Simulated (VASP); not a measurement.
# TlCl (P4/mmm) in VASP: single point with LDA

Aim: the single point of TlCl with LDA.

Everything below comes from runs of VASP 6.6.1. Logs are shortened: lines on timing, memory, paths and dates and some standing lists are left out, and cuts for length are marked.

## (1) The cell of the first run

It takes space group P4/mmm (No. 123, tetragonal). The conventional cell has a = 3.834 Å, b = 3.834 Å, c = 3.757 Å, α = 90.00°, β = 90.00°, γ = 90.00°. Within 4.3 Å of Tl (site symmetry 4/mmm) lie 8 Cl at 3.30 Å and 6 Tl at 3.76 to 3.83 Å. Cl (site symmetry 4/mmm) has 8 Tl at 3.30 Å and 6 Cl at 3.76 to 3.83 Å within 4.3 Å.

## (2) Single point, LDA (uniaxial strain)

INCAR reads:

```
SYSTEM = TlCl
ALGO = Normal
EDIFF = 1E-6
ENCUT = 500
GGA_COMPAT = .False.
ISIF = 2
ISMEAR = 0
LASPH = .True.
LCHARG = .False.
LREAL = .False.
LWAVE = .False.
NBANDS = 17
NELM = 120
PREC = Accurate
SIGMA = 0.01
```

KPOINTS reads:

```
k-points
0
Gamma
  6 6 6
  0 0 0
```

POSCAR reads:

```
TlCl
1.0
    3.8340000000      0.0000000000      0.0000000000
    0.0000000000      3.8340000000      0.0000000000
    0.0000000000      0.0000000000      3.7573200000
Tl Cl
1 1
Direct
    0.0000000000      0.0000000000      0.0000000000
    0.5000000000      0.5000000000      0.5000000000
```

Potentials or basis: VASP PAW LDA potentials, release 64 (Tl_d, Cl).

Run with:

```bash
cat potpaw_LDA.64/Tl_d/POTCAR potpaw_LDA.64/Cl/POTCAR > POTCAR
mpirun -np 1 vasp_std > vasp.out
```

OUTCAR:

```text
SYSTEM = TlCl
   EDIFF = 1E-6
   ENCUT = 500
   ISIF = 2
   ISMEAR = 0
   LASPH = .True.
   LREAL = .False.
   NELM = 120
   PREC = Accurate

 ion  position               nearest neighbor table
   1  0.000  0.000  0.000-   2 3.30   2 3.30   2 3.30   2 3.30   2 3.30   2 3.30   2 3.30   2 3.30

   2  0.500  0.500  0.500-   1 3.30   1 3.30   1 3.30   1 3.30   1 3.30   1 3.30   1 3.30   1 3.30

  LATTYP: Found a simple tetragonal cell.
 ALAT       =     3.8340000000
 C/A-ratio  =     0.9800000000

  Lattice vectors:

 A1 = (   3.8340000000,   0.0000000000,   0.0000000000)
 A2 = (   0.0000000000,   3.8340000000,   0.0000000000)
 A3 = (   0.0000000000,   0.0000000000,   3.7573200000)

Analysis of symmetry for initial positions (statically):
=====================================================================
 Subroutine PRICEL returns:
 Original cell was already a primitive cell.

 Routine SETGRP: Setting up the symmetry group for a
 simple tetragonal supercell.

 Subroutine GETGRP returns: Found 16 space group operations
 (whereof 16 operations were pure point group operations)
 out of a pool of 16 trial point group operations.

The static configuration has the point symmetry D_4h.

Analysis of symmetry for dynamics (positions and initial velocities):
=====================================================================
 Subroutine PRICEL returns:
 Original cell was already a primitive cell.

 Routine SETGRP: Setting up the symmetry group for a
 simple tetragonal supercell.

 Subroutine GETGRP returns: Found 16 space group operations
 (whereof 16 operations were pure point group operations)
 out of a pool of 16 trial point group operations.

The dynamic configuration has the point symmetry D_4h.

 Subroutine INISYM returns: Found 16 space group operations
 (whereof 16 operations are pure point group operations),
 and found     1 'primitive' translations

----------------------------------------------------------------------------------------

                                     Primitive cell

  volume of cell :      55.2309

  direct lattice vectors                    reciprocal lattice vectors
     3.834000000  0.000000000  0.000000000     0.260824204  0.000000000  0.000000000
     0.000000000  3.834000000  0.000000000     0.000000000  0.260824204  0.000000000
     0.000000000  0.000000000  3.757320000     0.000000000  0.000000000  0.266147147

  length of vectors
     3.834000000  3.834000000  3.757320000     0.260824204  0.260824204  0.266147147

  position of ions in fractional coordinates (direct lattice)
     0.000000000  0.000000000  0.000000000
     0.500000000  0.500000000  0.500000000

  ion indices of the primitive-cell ions
   primitive index   ion index
                 1           1
                 2           2

----------------------------------------------------------------------------------------

 KPOINTS: k-points

Automatic generation of k-mesh.
 Grid dimensions read from file:
 generate k-points for:    6    6    6

 Generating k-lattice:

  Cartesian coordinates                     Fractional coordinates (reciprocal lattice)
     0.043470701  0.000000000  0.000000000     0.166666667  0.000000000  0.000000000
     0.000000000  0.043470701  0.000000000     0.000000000  0.166666667  0.000000000
     0.000000000  0.000000000  0.044357858     0.000000000  0.000000000  0.166666667

  Length of vectors
     0.043470701  0.043470701  0.044357858

  Shift w.r.t. Gamma in fractional coordinates (k-lattice)
     0.000000000  0.000000000  0.000000000

 Subroutine IBZKPT returns following result:
 ===========================================

 Found     40 irreducible k-points:

 Following reciprocal coordinates:
            Coordinates               Weight
  0.000000  0.000000  0.000000      1.000000
  0.166667  0.000000  0.000000      4.000000
  0.333333  0.000000  0.000000      4.000000
  0.500000  0.000000  0.000000      2.000000
  0.166667  0.166667  0.000000      4.000000
  0.333333  0.166667  0.000000      8.000000
[... 16 lines left out ...]
  0.333333  0.000000  0.333333      8.000000
  0.500000  0.000000  0.333333      4.000000
 [... further k-points ...]
   k-points           NKPTS =     40   k-points in BZ     NKDIM =     40   number of bands    NBANDS=     17
   number of dos      NEDOS =    301   number of ions     NIONS =      2
   total plane-waves  NPLWV =  21952
   dimension x,y,z NGX =    28 NGY =   28 NGZ =   28
   dimension x,y,z NGXF=    56 NGYF=   56 NGZF=   56
   ions per type =               1   1
   NGX,Y,Z   is equivalent  to a cutoff of  12.14, 12.14, 12.39 a.u.
   NGXF,Y,Z  is equivalent  to a cutoff of  24.28, 24.28, 24.78 a.u.
 SYSTEM =  TlCl
   PREC   = accura    normal or accurate (medium, high low for compatibility)
   ISTART =      0    job   : 0-new  1-cont  2-samecut
   ICHARG =      2    charge: 1-file 2-atom 10-const
   ISPIN  =      1    spin polarized calculation?
   LNONCOLLINEAR =      F non collinear calculations
   LSORBIT =      F    spin-orbit coupling
   LASPH  =      T    aspherical Exc in radial PAW
   ENCUT  =  500.0 eV  36.75 Ry    6.06 a.u.   6.99  6.99  6.85*2*pi/ulx,y,z
   NELM   =    120;   NELMIN=  2; NELMDL= -5     # of ELM steps
   EDIFF  = 0.1E-05   stopping-criterion for ELM
   LREAL  =      F    real-space projection
   EDIFFG = 0.1E-04   stopping-criterion for IOM
   NSW    =      0    number of steps for IOM
   IBRION =     -1    ionic relax: 0-MD 1-quasi-New 2-CG
   NFREE  =      0    steps in history (QN), initial steepest desc. (CG)
   ISIF   =      2    stress and relaxation
   ISYM   =      2    0-nonsym 1-usesym 2-fastsym
   POTIM  = 0.5000    time-step for ionic-motion
   TEBEG  =    0.0;   TEEND  =   0.0 temperature during run
   PSTRESS=    0.0 pullay stress
   NELECT =      20.0000    total number of electrons
   NUPDOWN=      -1.0000    fix difference up-down
   EMIN   =  10.00;   EMAX   =-10.00  energy-range for DOS
   EFERMI =   0.00;   METHOD = LEGACY
   ISMEAR =     0;   SIGMA  =   0.01  broadening in eV -4-tet -1-fermi 0-gaus
   EFERMI_NEDOS =   21; number of points for ismear=-14 and -15
   IALGO  =     38    algorithm
   IMIX   =      4    mixing-type and parameters
     AMIX     =   0.40;   BMIX     =  1.00
     AMIX_MAG =   1.60;   BMIX_MAG =  1.00
  volume/ion in A,a.u.               =      27.62       186.36
  Fermi-wavevector in a.u.,A,eV,Ry     =   1.166874  2.205072 18.525629  1.361595
  Thomas-Fermi vector in A             =   2.303382
   LORBIT       =      0    0 simple, 1 ext, 2 COOP (PROOUT), +10 PAW based schemes
   GGA     = CA    functional components
   LHFCALC =     F    Hartree Fock is set to
   AEXX    =    0.0000 exact exchange contribution
   IVDW    =     0    specifies the selected vdW correction
   LEPSILON=     F    determine dielectric tensor
   LRPA    =     F    only Hartree local field effects (RPA)
 non-spin polarized calculation
 Gauss-broadening in eV      SIGMA  =   0.01
  energy-cutoff  :      500.00
  volume of cell :       55.23
 maximum number of plane-waves:      1418
 NGX is ok and might be reduce to    28
   NGX = 13   NGY = 13   NGZ = 13

 number of electron      19.9999996 magnetization

 Free energy of the ion-electron system (eV)
  ---------------------------------------------------
  ext. energy  EPLUGINS =         0.00000000
  ---------------------------------------------------
  free energy    TOTEN  =        -6.96192443 eV

  energy without entropy =       -6.96192443  energy(sigma->0) =       -6.96192443

 E-fermi :   2.7726     XC(G=0):  -9.6909

 val. band max:        2.7166641456   @ k =   0.5000   0.0000   0.0000
 cond. band min:       4.4141670994   @ k =   0.0000   0.0000   0.5000
 fundamental gap:      1.6975029538
 Fermi energy:         2.7725725936

 k-point     1 :       0.0000    0.0000    0.0000
  band No.  band energies     occupation
      1     -11.1106      2.00000
      2      -7.2862      2.00000
      3      -7.2574      2.00000
      4      -7.0072      2.00000
      5      -7.0064      2.00000
      6      -7.0064      2.00000
[... 9 lines left out ...]
     16      15.2456      0.00000
     17      16.6937      0.00000

 k-point     2 :       0.1667    0.0000    0.0000
  band No.  band energies     occupation
      1     -11.0451      2.00000
      2      -7.2780      2.00000
      3      -7.2171      2.00000
      4      -7.0295      2.00000
      5      -7.0276      2.00000
      6      -7.0045      2.00000
[... 9 lines left out ...]
     16      16.5617      0.00000
     17      16.6754      0.00000

 k-point     3 :       0.3333    0.0000    0.0000
  band No.  band energies     occupation
      1     -10.9067      2.00000
      2      -7.2686      2.00000
      3      -7.1344      2.00000
      4      -7.0734      2.00000
      5      -7.0694      2.00000
      6      -7.0006      2.00000
[... 9 lines left out ...]
     16      14.8577      0.00000
     17      16.8737      0.00000

 k-point     4 :       0.5000    0.0000    0.0000
  band No.  band energies     occupation
      1     -10.8334      2.00000
      2      -7.2644      2.00000
      3      -7.0961      2.00000
      4      -7.0949      2.00000
      5      -7.0900      2.00000
      6      -6.9987      2.00000
[... 9 lines left out ...]
     16      16.4634      0.00000
     17      16.8502      0.00000

 k-point     5 :       0.1667    0.1667    0.0000
  band No.  band energies     occupation
      1     -10.9881      2.00000
      2      -7.2600      2.00000
      3      -7.1844      2.00000
      4      -7.0435      2.00000
      5      -7.0279      2.00000
      6      -7.0215      2.00000
[... 9 lines left out ...]
     16      15.0641      0.00000
     17      15.6621      0.00000

 k-point     6 :       0.3333    0.1667    0.0000
  band No.  band energies     occupation
      1     -10.8691      2.00000
      2      -7.2436      2.00000
      3      -7.1034      2.00000
      4      -7.0675      2.00000
      5      -7.0648      2.00000
      6      -7.0186      2.00000
[... 9 lines left out ...]
     16      15.2124      0.00000
     17      15.4287      0.00000

 k-point     7 :       0.5000    0.1667    0.0000
  band No.  band energies     occupation
      1     -10.8069      2.00000
      2      -7.2379      2.00000
      3      -7.0842      2.00000
      4      -7.0783      2.00000
      5      -7.0623      2.00000
      6      -7.0159      2.00000
[... 9 lines left out ...]
     16      15.6847      0.00000
     17      16.0746      0.00000

 k-point     8 :       0.3333    0.3333    0.0000
  band No.  band energies     occupation
      1     -10.7924      2.00000
      2      -7.2131      2.00000
      3      -7.0579      2.00000
      4      -7.0517      2.00000
      5      -7.0507      2.00000
      6      -7.0228      2.00000
[... 9 lines left out ...]
     16      14.5306      0.00000
     17      15.8061      0.00000
[... 203 lines left out ...]
      1     -10.7036      2.00000
      2      -7.1372      2.00000
      3      -7.1248      2.00000
      4      -7.0853      2.00000
      5      -7.0413      2.00000
      6      -6.9749      2.00000
[... 9 lines left out ...]
     16      14.3564      0.00000
     17      17.5979      0.00000

 k-point    20 :       0.5000    0.5000    0.1667
  band No.  band energies     occupation
      1     -10.6705      2.00000
      2      -7.1232      2.00000
      3      -7.1062      2.00000
      4      -7.1062      2.00000
      5      -7.0581      2.00000
      6      -6.9313      2.00000
[... 9 lines left out ...]
     16      14.4418      0.00000
     17      17.2453      0.00000

 k-point    21 :       0.0000    0.0000    0.3333
  band No.  band energies     occupation
      1     -10.8876      2.00000
      2      -7.2435      2.00000
      3      -7.1288      2.00000
      4      -7.0827      2.00000
      5      -7.0827      2.00000
      6      -7.0000      2.00000
[... 9 lines left out ...]
     16      14.8436      0.00000
     17      16.6558      0.00000

 k-point    22 :       0.1667    0.0000    0.3333
  band No.  band energies     occupation
      1     -10.8500      2.00000
      2      -7.2136      2.00000
      3      -7.1030      2.00000
      4      -7.0777      2.00000
      5      -7.0769      2.00000
      6      -7.0186      2.00000
[... 9 lines left out ...]
     16      15.1682      0.00000
     17      15.2390      0.00000

 k-point    23 :       0.3333    0.0000    0.3333
  band No.  band energies     occupation
      1     -10.7732      2.00000
      2      -7.1804      2.00000
      3      -7.0681      2.00000
      4      -7.0623      2.00000
      5      -7.0549      2.00000
      6      -7.0240      2.00000
[... 9 lines left out ...]
     16      14.2982      0.00000
     17      15.8646      0.00000

 k-point    24 :       0.5000    0.0000    0.3333
  band No.  band energies     occupation
      1     -10.7342      2.00000
      2      -7.1700      2.00000
      3      -7.0743      2.00000
      4      -7.0619      2.00000
      5      -7.0519      2.00000
      6      -6.9793      2.00000
[... 9 lines left out ...]
     16      14.5297      0.00000
     17      15.1526      0.00000

 [... further k-points ...]

------------------------ aborting loop because EDIFF is reached ----------------------------------------

  FORCE on cell =-STRESS in cart. coord.  units (eV):
  Direction    XX          YY          ZZ          XY          YZ          ZX
  --------------------------------------------------------------------------------------
  -------------------------------------------------------------------------------------
  Total       -0.9998543     -0.9998543     -0.8200343      0.0000000      0.0000000      0.0000000
  in kB      -29.0044686    -29.0044686    -23.7881257      0.0000000      0.0000000      0.0000000
  external PRESSURE =     -27.2656877 kB  Pullay stress =       0.0000000 kB

 VOLUME and BASIS-vectors are now :
 -----------------------------------------------------------------------------
  energy-cutoff  :      500.00
  volume of cell :       55.23
      direct lattice vectors                 reciprocal lattice vectors
     3.834000000  0.000000000  0.000000000     0.260824204  0.000000000  0.000000000
     0.000000000  3.834000000  0.000000000     0.000000000  0.260824204  0.000000000
     0.000000000  0.000000000  3.757320000     0.000000000  0.000000000  0.266147147

 POSITION                                       TOTAL-FORCE (eV/Angst)
 -----------------------------------------------------------------------------------
      0.00000      0.00000      0.00000         0.000000      0.000000      0.000000
      1.91700      1.91700      1.87866         0.000000      0.000000      0.000000
 -----------------------------------------------------------------------------------
    total drift:                               -0.000000      0.000000      0.000000

  FREE ENERGIE OF THE ION-ELECTRON SYSTEM (eV)
  ---------------------------------------------------
  free  energy   TOTEN  =        -6.9619244279 eV

  energy  without entropy=       -6.9619244279  energy(sigma->0) =       -6.96192443
```

It took 31 s on 1 thread of Intel Xeon Platinum 8259CL at 2.50GHz (Skylake/Cascade Lake), shared host; peak memory 0.16 GiB.

What came out:

```
Free energy            : -6.9619 eV
Pressure               : -2.7 GPa
Band gap on the k mesh : 1.70 eV (least direct gap 1.73 eV)
```

Stress tensor (GPa, compression positive):
```
-2.90  0.00  0.00
 0.00 -2.90  0.00
 0.00  0.00 -2.38
```

Levels at points of the mesh, in eV from the valence-band top:
```tsv
k point	band 7	band 8	band 9	band 10	band 11	band 12	band 13	band 14
(0.00, 0.00, 0.00)	-4.75	-1.69	-1.69	-1.54	7.46	7.63	7.63	7.64
(0.50, 0.00, 0.00)	-5.74	-1.21	-1.10	0.00	1.82	6.20	6.58	8.50
(0.50, 0.50, 0.00)	-3.62	-3.23	-3.23	-1.06	4.80	4.80	8.27	8.53
(0.00, 0.00, 0.50)	-5.63	-1.19	-1.19	-0.03	1.70	6.32	6.32	8.46
(0.50, 0.00, 0.50)	-3.48	-3.21	-3.20	-1.15	4.59	4.80	8.14	8.28
(0.50, 0.50, 0.50)	-2.23	-2.18	-2.13	-2.13	2.13	2.27	2.27	12.57
```

Caveat: the cell differs from its parent crystal (uniaxial strain); spin-orbit coupling is left out, which moves the levels of the heavy elements.
